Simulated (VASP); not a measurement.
# MgTi (P-6m2) in VASP: single point with PBEsol

Aim: the single point of MgTi with PBEsol.

All numbers are computed with VASP 6.6.1; they aren't measurements. Logs are shortened: lines on timing, memory, paths and dates and some standing lists are left out, and cuts for length are marked.

### 1 The cell of the first run

It takes space group P-6m2 (No. 187, hexagonal). The conventional cell has a = 2.736 Å, b = 2.736 Å, c = 5.287 Å, α = 90.00°, β = 90.00°, γ = 120.00°. Within 3.6 Å of Mg (site symmetry -6m2) lie 6 Mg at 2.74 Å and 6 Ti at 3.08 Å. Ti (site symmetry -6m2) has 6 Ti at 2.74 Å and 6 Mg at 3.08 Å within 3.6 Å.

### 2 Single point, PBEsol (strained)

INCAR reads:

```
SYSTEM = MgTi
  PREC = Accurate
  ENCUT = 520
  EDIFF = 1E-7
  ISMEAR = 0
  SIGMA = 0.1
  LREAL = .FALSE.
  LASPH = .TRUE.
  NELM = 100
  ALGO = Normal
  ISIF = 2
  LWAVE = .FALSE.
  LCHARG = .FALSE.
  GGA = PS
  NBANDS = 14
```

KPOINTS reads:

```
regular mesh
0
G
  18 18 8
  0 0 0
```

POSCAR reads:

```
MgTi
1.0
    2.7362251615      0.0000000000      0.0000000000
   -1.3681125807      2.3696405003      0.0000000000
    0.0000000000      0.0000000000      5.2871614058
Mg Ti
1 1
Direct
    0.0000000000      0.0000000000      0.0000000000
    0.6666666700      0.3333333300      0.5000000000
```

Potentials or basis: VASP PAW PBE potentials, release 64 (Mg, Ti_sv).

The run is started by

```sh
cat potpaw_PBE.64/Mg/POTCAR potpaw_PBE.64/Ti_sv/POTCAR > POTCAR
mpirun -np 1 vasp_std > vasp.out
```

OUTCAR:

```text
SYSTEM = MgTi
   PREC = Accurate
   ENCUT = 520
   EDIFF = 1E-7
   ISMEAR = 0
   LREAL = .FALSE.
   LASPH = .TRUE.
   NELM = 100
   ISIF = 2
   GGA = PS

 ion  position               nearest neighbor table
   1  0.000  0.000  0.000-   2 3.08   2 3.08   2 3.08   2 3.08   2 3.08   2 3.08
   2  0.667  0.333  0.500-   1 3.08   1 3.08   1 3.08   1 3.08   1 3.08   1 3.08

  LATTYP: Found a hexagonal cell.
 ALAT       =     2.7362251615
 C/A-ratio  =     1.9322830154

  Lattice vectors:

 A1 = (   2.7362251615,   0.0000000000,   0.0000000000)
 A2 = (  -1.3681125807,   2.3696405003,   0.0000000000)
 A3 = (   0.0000000000,   0.0000000000,   5.2871614058)

Analysis of symmetry for initial positions (statically):
=====================================================================
 Subroutine PRICEL returns:
 Original cell was already a primitive cell.

 Routine SETGRP: Setting up the symmetry group for a
 hexagonal supercell.

 Subroutine GETGRP returns: Found 12 space group operations
 (whereof 12 operations were pure point group operations)
 out of a pool of 24 trial point group operations.

The static configuration has the point symmetry D_3h.

Analysis of symmetry for dynamics (positions and initial velocities):
=====================================================================
 Subroutine PRICEL returns:
 Original cell was already a primitive cell.

 Routine SETGRP: Setting up the symmetry group for a
 hexagonal supercell.

 Subroutine GETGRP returns: Found 12 space group operations
 (whereof 12 operations were pure point group operations)
 out of a pool of 24 trial point group operations.

The dynamic configuration has the point symmetry D_3h.

 Subroutine INISYM returns: Found 12 space group operations
 (whereof 12 operations are pure point group operations),
 and found     1 'primitive' translations

----------------------------------------------------------------------------------------

                                     Primitive cell

  volume of cell :      34.2813

  direct lattice vectors                    reciprocal lattice vectors
     2.736225162  0.000000000  0.000000000     0.365467000  0.211002471  0.000000000
    -1.368112581  2.369640500  0.000000000     0.000000000  0.422004941  0.000000000
     0.000000000  0.000000000  5.287161406     0.000000000  0.000000000  0.189137407

  length of vectors
     2.736225162  2.736225161  5.287161406     0.422004941  0.422004941  0.189137407

  position of ions in fractional coordinates (direct lattice)
     0.000000000  0.000000000  0.000000000
     0.666666670  0.333333330  0.500000000

  ion indices of the primitive-cell ions
   primitive index   ion index
                 1           1
                 2           2

----------------------------------------------------------------------------------------

 KPOINTS: regular mesh

Automatic generation of k-mesh.
 Grid dimensions read from file:
 generate k-points for:   18   18    8

 Generating k-lattice:

  Cartesian coordinates                     Fractional coordinates (reciprocal lattice)
     0.020303722  0.011722359  0.000000000     0.055555556  0.000000000  0.000000000
     0.000000000  0.023444719  0.000000000     0.000000000  0.055555556  0.000000000
     0.000000000  0.000000000  0.023642176     0.000000000  0.000000000  0.125000000

  Length of vectors
     0.023444719  0.023444719  0.023642176

  Shift w.r.t. Gamma in fractional coordinates (k-lattice)
     0.000000000  0.000000000  0.000000000

 Subroutine IBZKPT returns following result:
 ===========================================

 Found    185 irreducible k-points:

 Following reciprocal coordinates:
            Coordinates               Weight
  0.000000  0.000000  0.000000      1.000000
  0.055556  0.000000  0.000000      6.000000
  0.111111  0.000000  0.000000      6.000000
  0.166667  0.000000  0.000000      6.000000
  0.222222  0.000000  0.000000      6.000000
  0.277778 -0.000000  0.000000      6.000000
[... 16 lines left out ...]
  0.333333  0.111111  0.000000     12.000000
  0.388889  0.111111  0.000000     12.000000
 [... further k-points ...]
   k-points           NKPTS =    185   k-points in BZ     NKDIM =    185   number of bands    NBANDS=     14
   number of dos      NEDOS =    301   number of ions     NIONS =      2
   total plane-waves  NPLWV =  16000
   dimension x,y,z NGX =    20 NGY =   20 NGZ =   40
   dimension x,y,z NGXF=    40 NGYF=   40 NGZF=   80
   ions per type =               1   1
   NGX,Y,Z   is equivalent  to a cutoff of  12.15, 12.15, 12.58 a.u.
   NGXF,Y,Z  is equivalent  to a cutoff of  24.30, 24.30, 25.15 a.u.
 SYSTEM =  MgTi
   PREC   = accura    normal or accurate (medium, high low for compatibility)
   ISTART =      0    job   : 0-new  1-cont  2-samecut
   ICHARG =      2    charge: 1-file 2-atom 10-const
   ISPIN  =      1    spin polarized calculation?
   LNONCOLLINEAR =      F non collinear calculations
   LSORBIT =      F    spin-orbit coupling
   LASPH  =      T    aspherical Exc in radial PAW
   ENCUT  =  520.0 eV  38.22 Ry    6.18 a.u.   5.09  5.09  9.83*2*pi/ulx,y,z
   NELM   =    100;   NELMIN=  2; NELMDL= -5     # of ELM steps
   EDIFF  = 0.1E-06   stopping-criterion for ELM
   LREAL  =      F    real-space projection
   EDIFFG = 0.1E-05   stopping-criterion for IOM
   NSW    =      0    number of steps for IOM
   IBRION =     -1    ionic relax: 0-MD 1-quasi-New 2-CG
   NFREE  =      0    steps in history (QN), initial steepest desc. (CG)
   ISIF   =      2    stress and relaxation
   ISYM   =      2    0-nonsym 1-usesym 2-fastsym
   POTIM  = 0.5000    time-step for ionic-motion
   TEBEG  =    0.0;   TEEND  =   0.0 temperature during run
   PSTRESS=    0.0 pullay stress
   NELECT =      14.0000    total number of electrons
   NUPDOWN=      -1.0000    fix difference up-down
   EMIN   =  10.00;   EMAX   =-10.00  energy-range for DOS
   EFERMI =   0.00;   METHOD = LEGACY
   ISMEAR =     0;   SIGMA  =   0.10  broadening in eV -4-tet -1-fermi 0-gaus
   EFERMI_NEDOS =   21; number of points for ismear=-14 and -15
   IALGO  =     38    algorithm
   IMIX   =      4    mixing-type and parameters
     AMIX     =   0.40;   BMIX     =  1.00
     AMIX_MAG =   1.60;   BMIX_MAG =  1.00
  volume/ion in A,a.u.               =      17.14       115.67
  Fermi-wavevector in a.u.,A,eV,Ry     =   1.214596  2.295254 20.071909  1.475244
  Thomas-Fermi vector in A             =   2.350011
   LORBIT       =      0    0 simple, 1 ext, 2 COOP (PROOUT), +10 PAW based schemes
   GGA     = PS    functional components
   LHFCALC =     F    Hartree Fock is set to
   AEXX    =    0.0000 exact exchange contribution
   IVDW    =     0    specifies the selected vdW correction
   LEPSILON=     F    determine dielectric tensor
   LRPA    =     F    only Hartree local field effects (RPA)
 non-spin polarized calculation
 Gauss-broadening in eV      SIGMA  =   0.10
  energy-cutoff  :      520.00
  volume of cell :       34.28
 maximum number of plane-waves:       937
   NGX = 11   NGY = 11   NGZ = 19

 number of electron      13.9999999 magnetization

 Free energy of the ion-electron system (eV)
  ---------------------------------------------------
  ext. energy  EPLUGINS =         0.00000000
  ---------------------------------------------------
  free energy    TOTEN  =        -9.50178015 eV

  energy without entropy =       -9.49537745  energy(sigma->0) =       -9.49857880

 E-fermi :   6.1240     XC(G=0): -10.5804

 val. band max:        6.1236463714   @ k =   0.3889   0.2222   0.1250
 cond. band min:       6.1263631005   @ k =   0.4444   0.0556   0.0000
 fundamental gap:      0.0027167291
 Fermi energy:         6.1240248862

 k-point     1 :       0.0000    0.0000    0.0000
  band No.  band energies     occupation
      1     -50.2333      2.00000
      2     -26.6559      2.00000
      3     -26.0601      2.00000
      4     -26.0601      2.00000
      5      -1.1043      2.00000
      6       3.3811      2.00000
      7       4.2968      2.00000
      8       7.3457      0.00000
      9       7.3457      0.00000
     10       8.6992      0.00000
     11       9.2184      0.00000
     12       9.2184      0.00000
     13      19.7438      0.00000
     14      21.4558      0.00000

 k-point     2 :       0.0556    0.0000    0.0000
  band No.  band energies     occupation
      1     -50.2283      2.00000
      2     -26.6516      2.00000
      3     -26.0881      2.00000
      4     -26.0663      2.00000
      5      -1.0162      2.00000
      6       3.4814      2.00000
      7       4.3179      2.00000
      8       7.2647      0.00000
      9       7.4210      0.00000
     10       8.7361      0.00000
     11       9.1958      0.00000
     12       9.2020      0.00000
     13      19.8690      0.00000
     14      20.7670      0.00000

 k-point     3 :       0.1111    0.0000    0.0000
  band No.  band energies     occupation
      1     -50.2141      2.00000
      2     -26.6390      2.00000
      3     -26.1682      2.00000
      4     -26.0841      2.00000
      5      -0.7548      2.00000
      6       3.7702      2.00000
      7       4.3771      2.00000
      8       7.0484      0.00000
      9       7.6426      0.00000
     10       8.8440      0.00000
     11       9.1311      0.00000
     12       9.1662      0.00000
     13      18.8230      0.00000
     14      20.2244      0.00000

 k-point     4 :       0.1667    0.0000    0.0000
  band No.  band energies     occupation
      1     -50.1923      2.00000
      2     -26.6197      2.00000
      3     -26.2898      2.00000
      4     -26.1112      2.00000
      5      -0.3277      2.00000
      6       4.2019      2.00000
      7       4.4626      2.00000
      8       6.7741      0.00000
      9       7.9963      0.00000
     10       9.0143      0.00000
     11       9.0334      0.00000
     12       9.1462      0.00000
     13      16.8520      0.00000
     14      20.5848      0.00000

 k-point     5 :       0.2222    0.0000    0.0000
  band No.  band energies     occupation
      1     -50.1654      2.00000
      2     -26.5960      2.00000
      3     -26.4370      2.00000
      4     -26.1444      2.00000
      5       0.2534      2.00000
      6       4.5570      2.00000
      7       4.6564      2.00000
      8       6.5831      0.00000
      9       8.4575      0.00000
     10       8.9160      0.00000
     11       9.1871      0.00000
[... 276 lines left out ...]
 k-point    22 :       0.2778    0.1111    0.0000
  band No.  band energies     occupation
      1     -50.1021      2.00000
      2     -26.7299      2.00000
      3     -26.5404      2.00000
      4     -26.2659      2.00000
      5       2.0439      2.00000
      6       4.7898      2.00000
      7       5.1542      2.00000
      8       6.6719      0.00000
      9       8.2956      0.00000
     10       9.3576      0.00000
     11       9.9390      0.00000
     12      10.3812      0.00000
     13      12.0136      0.00000
     14      16.0775      0.00000

 k-point    23 :       0.3333    0.1111    0.0000
  band No.  band energies     occupation
      1     -50.0811      2.00000
      2     -26.8292      2.00000
      3     -26.5220      2.00000
      4     -26.3003      2.00000
      5       2.9389      2.00000
      6       4.8593      2.00000
      7       5.0122      2.00000
      8       6.8690      0.00000
      9       8.1143      0.00000
     10       9.4302      0.00000
     11      10.3807      0.00000
     12      10.6209      0.00000
     13      11.6325      0.00000
     14      15.6705      0.00000

 k-point    24 :       0.3889    0.1111    0.0000
  band No.  band energies     occupation
      1     -50.0674      2.00000
      2     -26.8936      2.00000
      3     -26.5100      2.00000
      4     -26.3228      2.00000
      5       3.7418      2.00000
      6       4.9046      2.00000
      7       5.0511      2.00000
      8       6.4919      0.00000
      9       7.9917      0.00000
     10       9.4934      0.00000
     11      10.4180      0.00000
     12      10.8122      0.00000
     13      12.1625      0.00000
     14      14.9772      0.00000

 [... further k-points ...]
[... 5 lines left out ...]
  --------------------------------------------------------------------------------------
  -------------------------------------------------------------------------------------
  Total        2.4239856      2.4239856     -0.3478179      0.0000000      0.0000000      0.0000000
  in kB      113.2879589    113.2879589    -16.2556985      0.0000000      0.0000000      0.0000000
  external PRESSURE =      70.1067398 kB  Pullay stress =       0.0000000 kB

 VOLUME and BASIS-vectors are now :
 -----------------------------------------------------------------------------
  energy-cutoff  :      520.00
  volume of cell :       34.28
      direct lattice vectors                 reciprocal lattice vectors
     2.736225162  0.000000000  0.000000000     0.365467000  0.211002471  0.000000000
    -1.368112581  2.369640500  0.000000000     0.000000000  0.422004941  0.000000000
     0.000000000  0.000000000  5.287161406     0.000000000  0.000000000  0.189137407

 POSITION                                       TOTAL-FORCE (eV/Angst)
 -----------------------------------------------------------------------------------
      0.00000      0.00000      0.00000        -0.000000     -0.000000      0.000000
      1.36811      0.78988      2.64358         0.000000      0.000000      0.000000
 -----------------------------------------------------------------------------------
    total drift:                               -0.000025      0.000014      0.000000

  FREE ENERGIE OF THE ION-ELECTRON SYSTEM (eV)
  ---------------------------------------------------
  free  energy   TOTEN  =        -9.5017801549 eV

  energy  without entropy=       -9.4953774461  energy(sigma->0) =       -9.49857880
```

Wall time 29 s (1 thread of Intel Xeon 6975P-C (Granite Rapids), shared host); peak memory 0.21 GiB.

Results:

| Item | Value |
| --- | --- |
| Free energy | -9.5018 eV |
| Pressure | 7.0 GPa |
| Band gap on the k mesh | zero (bands 7 and 8 overlap by 0.46 eV) |

Levels at points of the mesh, in eV from the Fermi level:
```csv
k point,band 3,band 4,band 5,band 6,band 7,band 8,band 9,band 10,band 11,band 12
"(0.00, 0.00, 0.00)",-32.18,-32.18,-7.23,-2.74,-1.83,1.22,1.22,2.58,3.09,3.09
"(0.50, 0.00, 0.00)",-32.63,-32.39,-2.36,-1.36,-0.93,-0.23,2.39,4.01,4.32,4.38
"(0.00, 0.00, 0.50)",-32.18,-32.18,-6.26,-5.12,-1.03,1.22,1.22,3.08,3.08,4.82
"(0.50, 0.00, 0.50)",-32.63,-32.39,-2.11,-2.03,-0.29,0.95,1.48,2.37,3.31,4.38
```

Caveat: the cell differs from its parent crystal (strained); the stress differs along the axes, from -2 to 11 GPa; the PAW data sets were made with another functional, which shifts forces and pressure a little.
